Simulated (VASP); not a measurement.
# NiI2: a series over U, part 2 of 2

Aim: follow the moments and the gap of NiI2 as U grows. The start is a cell from a database of measured crystal structures.

VASP 6.6.1, plane waves and PAW; the level of theory is named at each step.

Still holding for the runs below: The cell holds one magnetic atom, so no antiferromagnetic order fits into it.

So far, gap on the k-mesh (eV): step 3 (series over U, U 1, J 0) 0.107.

The database entry behind the starting cell differs from later determinations by our own check (an axis about 0.9 % short against later determinations), so it need not match the best structure at ambient conditions.

## Step 4: Series over U, U 5, J 0

This step: PBEsol, DFT+U (Ni d 5 eV), spin-polarised from a ferromagnetic start (one magnetic atom a cell); plane waves and PAW (I, Ni) (VASP 6.6.1).

File INCAR:

```
SYSTEM = NiI2
PREC = Accurate
ENCUT = 350
EDIFF = 1E-06
NELM = 150
ISMEAR = 0
SIGMA = 0.05
LREAL = .FALSE.
ALGO = Normal
GGA = PS
NBANDS = 18
ISPIN = 2
MAGMOM = 0 0 1
LDAU = .TRUE.
LDAUTYPE = 2
LDAUL = -1 2
LDAUU = 0 5
LDAUJ = 0 0
LDAUPRINT = 1
LASPH = .TRUE.
LMAXMIX = 4
LORBIT = 11
LWAVE = .FALSE.
LCHARG = .FALSE.
KPAR = 2
AMIX = 0.2
BMIX = 1E-04
AMIX_MAG = 0.8
BMIX_MAG = 1E-04
NEDOS = 1200
```

File POSCAR:

```
NiI2
1.0
    1.9460000000      1.1235236238      6.5446666667
   -1.9460000000      1.1235236238      6.5446666667
    0.0000000000     -2.2470472477      6.5446666667
I Ni
2 1
Direct
    0.7500000000      0.7500000000      0.7500000000
    0.2500000000      0.2500000000      0.2500000000
    0.0000000000      0.0000000000      0.0000000000
```

File KPOINTS:

```
Automatic mesh
0
Gamma
5 5 5
0 0 0
```

The projector-augmented-wave data sets are I and Ni (PBE family, release 64).

Started as:

```console
$ mpirun -np 2 vasp_std
```

Output:

```text
[... set-up lines as in an earlier step ...]
 entering main loop
       N       E                     dE             d eps       ncg     rms          rms(c)
DAV:   1     0.121453528409E+03    0.12145E+03   -0.77340E+03  1368   0.853E+02
DAV:   2     0.221323639020E+01   -0.11924E+03   -0.11547E+03  1612   0.208E+02
DAV:   3    -0.657011227259E+01   -0.87833E+01   -0.86524E+01  1672   0.649E+01
DAV:   4    -0.676192257551E+01   -0.19181E+00   -0.19173E+00  2018   0.975E+00
[...]
DAV:  17    -0.784045613341E+01   -0.81265E-05   -0.11517E-05  1810   0.640E-02    0.119E-02
DAV:  18    -0.784045822388E+01   -0.20905E-05   -0.66555E-06  1678   0.326E-02    0.497E-03
DAV:  19    -0.784045888880E+01   -0.66491E-06   -0.11835E-06   744   0.127E-02
   1 F= -.78404589E+01 E0= -.78404589E+01  d E =-.119669E-10  mag=     1.9999
```

Run time: 1.8 min. Hardware: 2 MPI ranks of Intel Xeon Platinum 8259CL at 2.50GHz (Skylake/Cascade Lake), shared host; peak memory 0.6 GiB.

From OUTCAR (step 4):

```text
  Total       -0.6499602     -0.6499602     -1.7430027     -0.0000000      0.0000000      0.0000000
  in kB      -12.1292387    -12.1292387    -32.5270612     -0.0000000      0.0000000      0.0000000
  external PRESSURE =     -18.9285128 kB  Pullay stress =       0.0000000 kB

 POSITION                                       TOTAL-FORCE (eV/Angst)
 -----------------------------------------------------------------------------------
      0.00000     -0.00000     14.72550         0.000000      0.000000     -0.761946
      0.00000     -0.00000      4.90850         0.000000     -0.000000      0.761946
      0.00000      0.00000      0.00000         0.000000      0.000000      0.000000
 -----------------------------------------------------------------------------------
    total drift:                                0.000000      0.000000     -0.000000

  FREE ENERGIE OF THE ION-ELECTRON SYSTEM (eV)
  ---------------------------------------------------
  free  energy   TOTEN  =        -7.8404588888 eV

  energy  without entropy=       -7.8404588888  energy(sigma->0) =       -7.84045889

 magnetization (x)
# of ion       s       p       d       tot
------------------------------------------
    1        0.009   0.159   0.001   0.169
    2        0.009   0.159   0.001   0.169
    3        0.005   0.002   1.496   1.502
--------------------------------------------------
tot          0.022   0.319   1.498   1.840

[... 2 parts as in an earlier step ...]

[... 1 further part left out ...]
[key lines of the parts left out:]
E-fermi :   4.8412
```

Spin moment in the PAW sphere by atom:

```
atom  spin moment in the PAW sphere (μB)
  I1                                0.17
  I2                                0.17
 Ni3                                1.50
```

Energy at zero smearing: -7.84046 eV.

The run ends at a pressure of -1.89 GPa, with forces up to 0.76 eV/Å.

## Step 5: Series over U, U 6, J 0.9

This step: PBEsol, DFT+U (Ni d 6 eV), spin-polarised from a ferromagnetic start (one magnetic atom a cell); plane waves and PAW (I, Ni) (VASP 6.6.1).

INCAR, as its differences from that of step 4:

```diff
@@ -14,6 +14,6 @@
 LDAU = .TRUE.
-LDAUTYPE = 2
+LDAUTYPE = 4
 LDAUL = -1 2
-LDAUU = 0 5
-LDAUJ = 0 0
+LDAUU = 0 6
+LDAUJ = 0 0.9
 LDAUPRINT = 1
```

POSCAR is that of step 4.

KPOINTS is that of step 4.

Started as:

```console
$ mpirun -np 2 vasp_std
```

Output:

```text
[... set-up lines as in an earlier step ...]
 entering main loop
       N       E                     dE             d eps       ncg     rms          rms(c)
DAV:   1     0.121509298066E+03    0.12151E+03   -0.77370E+03  1368   0.853E+02
DAV:   2     0.232831906458E+01   -0.11918E+03   -0.11547E+03  1604   0.208E+02
DAV:   3    -0.647559484566E+01   -0.88039E+01   -0.86704E+01  1652   0.653E+01
DAV:   4    -0.666989397449E+01   -0.19430E+00   -0.19421E+00  2014   0.988E+00
[...]
DAV:  15    -0.758344311850E+01   -0.12459E-04   -0.41281E-05  1932   0.602E-02    0.265E-02
DAV:  16    -0.758345512564E+01   -0.12007E-04   -0.15175E-05  1810   0.649E-02    0.515E-03
DAV:  17    -0.758345586369E+01   -0.73805E-06   -0.35955E-06  1148   0.171E-02
   1 F= -.75834559E+01 E0= -.75834559E+01  d E =-.141719E-11  mag=     2.0000
```

Elapsed: 69 s, on 2 MPI ranks; peak memory 0.6 GiB.

Parts of OUTCAR (step 5):

```text
  Total       -0.7688062     -0.7688062     -1.8757227      0.0000000      0.0000000      0.0000000
  in kB      -14.3470828    -14.3470828    -35.0038156      0.0000000      0.0000000      0.0000000
  external PRESSURE =     -21.2326604 kB  Pullay stress =       0.0000000 kB

 POSITION                                       TOTAL-FORCE (eV/Angst)
 -----------------------------------------------------------------------------------
      0.00000     -0.00000     14.72550        -0.000000      0.000000     -0.783980
      0.00000     -0.00000      4.90850        -0.000000     -0.000000      0.783980
      0.00000      0.00000      0.00000         0.000000      0.000000      0.000000
 -----------------------------------------------------------------------------------
    total drift:                                0.000000      0.000000     -0.000000

  FREE ENERGIE OF THE ION-ELECTRON SYSTEM (eV)
  ---------------------------------------------------
  free  energy   TOTEN  =        -7.5834558637 eV

  energy  without entropy=       -7.5834558637  energy(sigma->0) =       -7.58345586

 magnetization (x)
# of ion       s       p       d       tot
------------------------------------------
    1        0.005   0.159   0.002   0.165
    2        0.005   0.159   0.002   0.165
    3        0.001   0.002   1.486   1.489
--------------------------------------------------
tot          0.010   0.320   1.489   1.820

[... 2 parts as in an earlier step ...]

[... 1 further part left out ...]
[key lines of the parts left out:]
E-fermi :   4.9448
```

Energy at zero smearing: -7.58346 eV.

The run ends at a pressure of -2.12 GPa, with forces up to 0.78 eV/Å.

## Step 6: Series over U, U 8, J 0

This step: PBEsol, DFT+U (Ni d 8 eV), spin-polarised from a ferromagnetic start (one magnetic atom a cell); plane waves and PAW (I, Ni) (VASP 6.6.1).

INCAR, as its differences from that of step 5:

```diff
@@ -14,6 +14,6 @@
 LDAU = .TRUE.
-LDAUTYPE = 4
+LDAUTYPE = 2
 LDAUL = -1 2
-LDAUU = 0 6
-LDAUJ = 0 0.9
+LDAUU = 0 8
+LDAUJ = 0 0
 LDAUPRINT = 1
```

POSCAR is that of step 5.

KPOINTS is that of step 5.

Started as:

```console
$ mpirun -np 2 vasp_std
```

Output:

```text
[... set-up lines as in an earlier step ...]
 entering main loop
       N       E                     dE             d eps       ncg     rms          rms(c)
DAV:   1     0.123019269779E+03    0.12302E+03   -0.78168E+03  1368   0.857E+02
DAV:   2     0.407412512213E+01   -0.11895E+03   -0.11563E+03  1602   0.208E+02
DAV:   3    -0.476666628884E+01   -0.88408E+01   -0.87317E+01  1614   0.681E+01
DAV:   4    -0.495284543480E+01   -0.18618E+00   -0.18600E+00  2014   0.985E+00
[...]
DAV:  22    -0.702831709690E+01   -0.33859E-05   -0.12768E-05  1864   0.702E-02    0.917E-03
DAV:  23    -0.702831916884E+01   -0.20719E-05   -0.38420E-06  1524   0.377E-02    0.600E-03
DAV:  24    -0.702831945669E+01   -0.28785E-06   -0.10774E-06   796   0.193E-02
   1 F= -.70283195E+01 E0= -.70283195E+01  d E =-.176343E-10  mag=     2.0000
```

The job ended after 97 s (2 MPI ranks; peak memory 0.61 GiB).

OUTCAR, selected parts (step 6):

```text
  Total       -0.2369755     -0.2369755     -1.2256769      0.0000000      0.0000000      0.0000000
  in kB       -4.4223211     -4.4223211    -22.8729798      0.0000000      0.0000000      0.0000000
  external PRESSURE =     -10.5725407 kB  Pullay stress =       0.0000000 kB

 POSITION                                       TOTAL-FORCE (eV/Angst)
 -----------------------------------------------------------------------------------
      0.00000     -0.00000     14.72550        -0.000000      0.000000     -0.610682
      0.00000     -0.00000      4.90850        -0.000000     -0.000000      0.610682
      0.00000      0.00000      0.00000         0.000000     -0.000000      0.000000
 -----------------------------------------------------------------------------------
    total drift:                                0.000000      0.000000     -0.000000

  FREE ENERGIE OF THE ION-ELECTRON SYSTEM (eV)
  ---------------------------------------------------
  free  energy   TOTEN  =        -7.0283194567 eV

  energy  without entropy=       -7.0283194567  energy(sigma->0) =       -7.02831946

 magnetization (x)
# of ion       s       p       d       tot
------------------------------------------
    1        0.006   0.103   0.001   0.110
    2        0.006   0.103   0.001   0.110
    3        0.009   0.005   1.666   1.679
--------------------------------------------------
tot          0.021   0.210   1.668   1.899

[... 2 parts as in an earlier step ...]

[... 1 further part left out ...]
[key lines of the parts left out:]
E-fermi :   4.7870
```

Energy at zero smearing: -7.02832 eV.

The run ends at a pressure of -1.06 GPa, with forces up to 0.61 eV/Å.

## Step 7: Summary

This step: DFT+U series, PBEsol; plane waves and PAW (VASP 6.6.1).

This step runs nothing: it gathers the runs above.

Energies at different U are not comparable. U series, by row:

```
U (eV)  J (eV)  LDAUTYPE  start  energy (eV/atom)  mean moment (μB)  gap on the mesh (eV)  pressure (GPa)
     0       0         -     fm            -3.259             1.214                     0          -3.469
     1       0         2     fm            -3.109              1.29                0.1071          -3.006
     5       0         2     fm            -2.613             1.502                0.9374          -1.893
     6     0.9         4     fm            -2.528             1.489                0.5961          -2.123
     8       0         2     fm            -2.343             1.679                 1.662          -1.057
```

## Step 8: Results

```json
{"U = 0 eV, J = 0 eV, fm start": "mean size of the moments 1.21 μB", "U = 1 eV, J = 0 eV, fm start": "mean size of the moments 1.29 μB", "U = 5 eV, J = 0 eV, fm start": "mean size of the moments 1.50 μB", "U = 6 eV, J = 0.9 eV, fm start": "mean size of the moments 1.49 μB", "U = 8 eV, J = 0 eV, fm start": "mean size of the moments 1.68 μB"}
```

**Reading.** For the ferromagnetic start without J, from U = 0 to 8 eV the mean moment goes from 1.21 to 1.68 μB, the gap on the mesh from 0.00 to 1.66 eV, and the pressure goes from -3.5 to -1.1 GPa. A jump between neighbouring rows can also mean that the runs ended in different spin or orbital states. U acts inside the PAW spheres, so the same number means something else in a code with other projectors.

[Lines on the potential files, build, host, timing and source positions are cut from VASP's logs without a mark.]

[Logs are printed without paths, hosts, clocks, repeated set-up lines and the standing remarks that a program may print on its own settings, such as how far it seeks lower states.]

[Hosts, paths, dates, database ids (printed as entryN), source tags and the programs' standing remarks are cut or masked in the printed files.]

[Runs that stopped without an error message from VASP are left out.]

[In band tables of VASP the shares of atoms and orbitals are scaled to a sum of 1 inside the atoms' spheres.]
